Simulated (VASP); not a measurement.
# K2H4Pt (P1) in VASP: single point with PBEsol

Aim: the single point of K2H4Pt with PBEsol.

Everything below comes from runs of VASP 6.6.1. Logs are shortened: lines on timing, memory, paths and dates and some standing lists are left out, and cuts for length are marked.

**1. The cell of the first run**

The typed cell holds 7 atoms: a = 5.881 Å, b = 5.577 Å, c = 5.683 Å, α = 117.94°, β = 120.61°, γ = 93.96°.

**2. Single point, PBEsol (atoms moved at random and the cell strained at random)**

File INCAR:

```
  PREC = Accurate
  ENCUT = 520
  EDIFF = 1E-6
  ISMEAR = 0
  SIGMA = 0.05
  LREAL = F
  LASPH = T
  NELM = 80
  ALGO = Normal
  ISIF = 2
  LWAVE = F
  LCHARG = F
  GGA = PS
  NBANDS = 25
```

File KPOINTS:

```
regular mesh
0
Gamma
  6 6 6
```

File POSCAR:

```
K2H4Pt
1.0
   -3.1094536420      2.9613217075      4.0180655811
    2.8486706632     -2.9259156055      3.7975600905
    2.9510906228      2.7675525863     -3.9917066084
K H Pt
2 4 1
Direct
    0.2179111536      0.7540795201      0.4852088679
    0.7345996951      0.2571928058      0.5284727478
    0.1619017324      0.7619497763     -0.0121159867
    0.2598162168      0.2211930427      0.4360779624
    0.8210933973      0.1912450198     -0.0426040613
    0.7714164748      0.8066797912      0.5703956031
    0.0332613301      0.0076600441      0.0345648668
```

Potentials or basis: VASP PAW PBE potentials, release 64 (K_sv, H, Pt).

On the command line:

```
$ cat potpaw_PBE.64/K_sv/POTCAR potpaw_PBE.64/H/POTCAR potpaw_PBE.64/Pt/POTCAR > POTCAR
$ mpirun -np 1 vasp_std > vasp.out
```

OUTCAR:

```text
PREC = Accurate
   ENCUT = 520
   EDIFF = 1E-6
   ISMEAR = 0
   LREAL = F
   LASPH = T
   NELM = 80
   ISIF = 2
   GGA = PS

 ion  position               nearest neighbor table
   1  0.218  0.754  0.485-   7 3.24   7 3.41   7 3.53   2 3.79
   2  0.735  0.257  0.528-   7 3.25   7 3.38   7 3.50   1 3.79
   3  0.162  0.762  0.988-   7 1.59
   4  0.260  0.221  0.436-   7 1.59
   5  0.821  0.191  0.957-   7 1.68
   6  0.771  0.807  0.570-   7 1.85
   7  0.033  0.008  0.035-   3 1.59   4 1.59   5 1.68   6 1.85   1 3.24   2 3.25   2 3.38   1 3.41
                             2 3.50   1 3.53

  LATTYP: Found a triclinic cell.
 ALAT       =    10.1269690551
 B/A-ratio  =     0.5659268111
 C/A-ratio  =     0.7722009742
 COS(alpha) =     0.0100439633
 COS(beta)  =     0.4137915659
 COS(gamma) =     0.8685406068

  Lattice vectors:

 A1 = (   3.2678166612,  -8.6901960013,  -4.0444245538)
 A2 = (   0.1583630192,  -5.7288742938,  -0.0263589727)
 A3 = (   0.2607829788,  -0.0354061020,  -7.8156256716)

Analysis of symmetry for initial positions (statically):
=====================================================================
 Subroutine PRICEL returns:
 Original cell was already a primitive cell.

 Routine SETGRP: Setting up the symmetry group for a
 triclinic supercell.

 Subroutine GETGRP returns: Found  1 space group operations
 (whereof  1 operations were pure point group operations)
 out of a pool of  2 trial point group operations.

The static configuration has the point symmetry C_1 .

Analysis of symmetry for dynamics (positions and initial velocities):
=====================================================================
 Subroutine PRICEL returns:
 Original cell was already a primitive cell.

 Routine SETGRP: Setting up the symmetry group for a
 triclinic supercell.

 Subroutine GETGRP returns: Found  1 space group operations
 (whereof  1 operations were pure point group operations)
 out of a pool of  2 trial point group operations.

The dynamic configuration has the point symmetry C_1 .

 Subroutine INISYM returns: Found  1 space group operations
 (whereof  1 operations are pure point group operations),
 and found     1 'primitive' translations

----------------------------------------------------------------------------------------

                                     Primitive cell
[... 104 lines left out ...]
   NSW    =      0    number of steps for IOM
   IBRION =     -1    ionic relax: 0-MD 1-quasi-New 2-CG
   NFREE  =      0    steps in history (QN), initial steepest desc. (CG)
   ISIF   =      2    stress and relaxation
   ISYM   =      2    0-nonsym 1-usesym 2-fastsym
   POTIM  = 0.5000    time-step for ionic-motion
   TEBEG  =    0.0;   TEEND  =   0.0 temperature during run
   PSTRESS=    0.0 pullay stress
   NELECT =      32.0000    total number of electrons
   NUPDOWN=      -1.0000    fix difference up-down
   EMIN   =  10.00;   EMAX   =-10.00  energy-range for DOS
   EFERMI =   0.00;   METHOD = LEGACY
   ISMEAR =     0;   SIGMA  =   0.05  broadening in eV -4-tet -1-fermi 0-gaus
   EFERMI_NEDOS =   21; number of points for ismear=-14 and -15
   IALGO  =     38    algorithm
   IMIX   =      4    mixing-type and parameters
     AMIX     =   0.40;   BMIX     =  1.00
     AMIX_MAG =   1.60;   BMIX_MAG =  1.00
  volume/ion in A,a.u.               =      18.51       124.94
  Fermi-wavevector in a.u.,A,eV,Ry     =   1.027054  1.940851 14.351980  1.054841
  Thomas-Fermi vector in A             =   2.160979
   LORBIT       =      0    0 simple, 1 ext, 2 COOP (PROOUT), +10 PAW based schemes
   GGA     = PS    functional components
   LHFCALC =     F    Hartree Fock is set to
   AEXX    =    0.0000 exact exchange contribution
   IVDW    =     0    specifies the selected vdW correction
   LEPSILON=     F    determine dielectric tensor
   LRPA    =     F    only Hartree local field effects (RPA)
 non-spin polarized calculation
 Gauss-broadening in eV      SIGMA  =   0.05
  energy-cutoff  :      520.00
  volume of cell :      129.60
 maximum number of plane-waves:      3505
 NGX is ok and might be reduce to    48
   NGX = 21   NGY = 21   NGZ = 21

 number of electron      32.0000000 magnetization

 Free energy of the ion-electron system (eV)
  ---------------------------------------------------
  ext. energy  EPLUGINS =         0.00000000
  ---------------------------------------------------
  free energy    TOTEN  =       -24.56929639 eV

  energy without entropy =      -24.56929639  energy(sigma->0) =      -24.56929639

 E-fermi :  -0.9174     XC(G=0):  -7.6745

 val. band max:       -1.1346888428   @ k =  -0.1667   0.1667   0.5000
 cond. band min:       1.3822772394   @ k =   0.5000   0.5000   0.5000
 fundamental gap:      2.5169660822
 Fermi energy:        -0.9173584277

 k-point     1 :       0.0000    0.0000    0.0000
  band No.  band energies     occupation
      1     -29.5385      2.00000
      2     -29.4695      2.00000
      3     -13.2229      2.00000
      4     -13.1853      2.00000
      5     -13.1342      2.00000
      6     -13.0551      2.00000
[... 661 lines left out ...]
     24       7.0124      0.00000
     25       7.6891      0.00000

 [... further k-points ...]

------------------------ aborting loop because EDIFF is reached ----------------------------------------

  FORCE on cell =-STRESS in cart. coord.  units (eV):
  Direction    XX          YY          ZZ          XY          YZ          ZX
  --------------------------------------------------------------------------------------
  -------------------------------------------------------------------------------------
  Total        0.5277036     -1.0780646      0.3797357     -1.2674468     -0.2860506      0.6291684
  in kB        6.5238890    -13.3278860      4.6945930    -15.6691785     -3.5363835      7.7782771
  external PRESSURE =      -0.7031347 kB  Pullay stress =       0.0000000 kB

 VOLUME and BASIS-vectors are now :
 -----------------------------------------------------------------------------
  energy-cutoff  :      520.00
  volume of cell :      129.60
      direct lattice vectors                 reciprocal lattice vectors
    -3.109453642  2.961321707  4.018065581     0.009023756  0.174217350  0.127460670
     2.848670663 -2.925915606  3.797560091     0.177017835  0.004277507  0.133835963
     2.951090623  2.767552586 -3.991706608     0.177491479  0.179437243  0.005109454

 POSITION                                       TOTAL-FORCE (eV/Angst)
 -----------------------------------------------------------------------------------
      2.90243     -0.21823      1.80243         0.135455      0.297868     -0.086936
      0.00802      2.88544      1.81887        -0.336427     -0.135800      0.375976
      4.58245      0.98406     -0.39926        -0.387831      0.862611      0.142301
      1.10913      1.32908      0.14326         0.380475      0.247488     -0.218071
      0.81700      4.52160      0.20383         0.493548      0.708729     -0.172880
      1.58257      1.50274      3.88617         0.617857      1.447963     -0.242529
      0.02040      0.17174      0.02476        -0.903077     -3.428859      0.202139
 -----------------------------------------------------------------------------------
    total drift:                                0.000110     -0.000188     -0.000290

  FREE ENERGIE OF THE ION-ELECTRON SYSTEM (eV)
  ---------------------------------------------------
  free  energy   TOTEN  =       -24.5692963900 eV

  energy  without entropy=      -24.5692963900  energy(sigma->0) =      -24.56929639
```

It took 6.6 min on 1 thread of Intel Xeon 8481C, shared host; peak memory 0.51 GiB.

What came out:

```yaml
Free_energy: -24.5693 eV
Pressure: -0.1 GPa
Largest_force: 3.552 eV/Å
Band_gap_on_the_k_mesh: 2.52 eV (least direct gap 2.57 eV)
```

Forces in eV/Å, atoms in the order of the input:
```
K    0.135  0.298 -0.087
K   -0.336 -0.136  0.376
H   -0.388  0.863  0.142
H    0.380  0.247 -0.218
H    0.494  0.709 -0.173
H    0.618  1.448 -0.243
Pt  -0.903 -3.429  0.202
```

Levels at points of the mesh, in eV from the valence-band top:
| k point | band 13 | band 14 | band 15 | band 16 | band 17 | band 18 | band 19 | band 20 |
| --- | --- | --- | --- | --- | --- | --- | --- | --- |
| (0.00, 0.00, 0.00) | -0.49 | -0.45 | -0.32 | -0.12 | 4.47 | 4.89 | 5.11 | 6.55 |
| (0.50, 0.00, 0.00) | -0.54 | -0.40 | -0.17 | -0.02 | 3.80 | 4.57 | 6.24 | 6.43 |
| (0.00, 0.50, 0.00) | -0.50 | -0.40 | -0.23 | -0.12 | 4.03 | 4.76 | 5.76 | 6.39 |
| (0.50, 0.50, 0.00) | -0.54 | -0.45 | -0.36 | -0.09 | 3.36 | 4.59 | 6.30 | 6.72 |
| (0.00, 0.00, 0.50) | -0.61 | -0.38 | -0.14 | -0.01 | 3.37 | 4.34 | 5.98 | 6.68 |
| (0.50, 0.00, 0.50) | -0.52 | -0.45 | -0.24 | -0.06 | 3.72 | 4.75 | 5.97 | 6.48 |
| (0.00, 0.50, 0.50) | -0.59 | -0.44 | -0.17 | -0.07 | 3.99 | 4.61 | 6.13 | 6.37 |
| (0.50, 0.50, 0.50) | -0.49 | -0.31 | -0.19 | -0.05 | 2.52 | 3.97 | 5.76 | 6.01 |

Caveat: the cell differs from its parent crystal (atoms moved at random and the cell strained at random); the PAW data sets were made with another functional, which shifts forces and pressure a little; spin-orbit coupling is left out, which moves the levels of the heavy elements. A k mesh can miss the band edges.
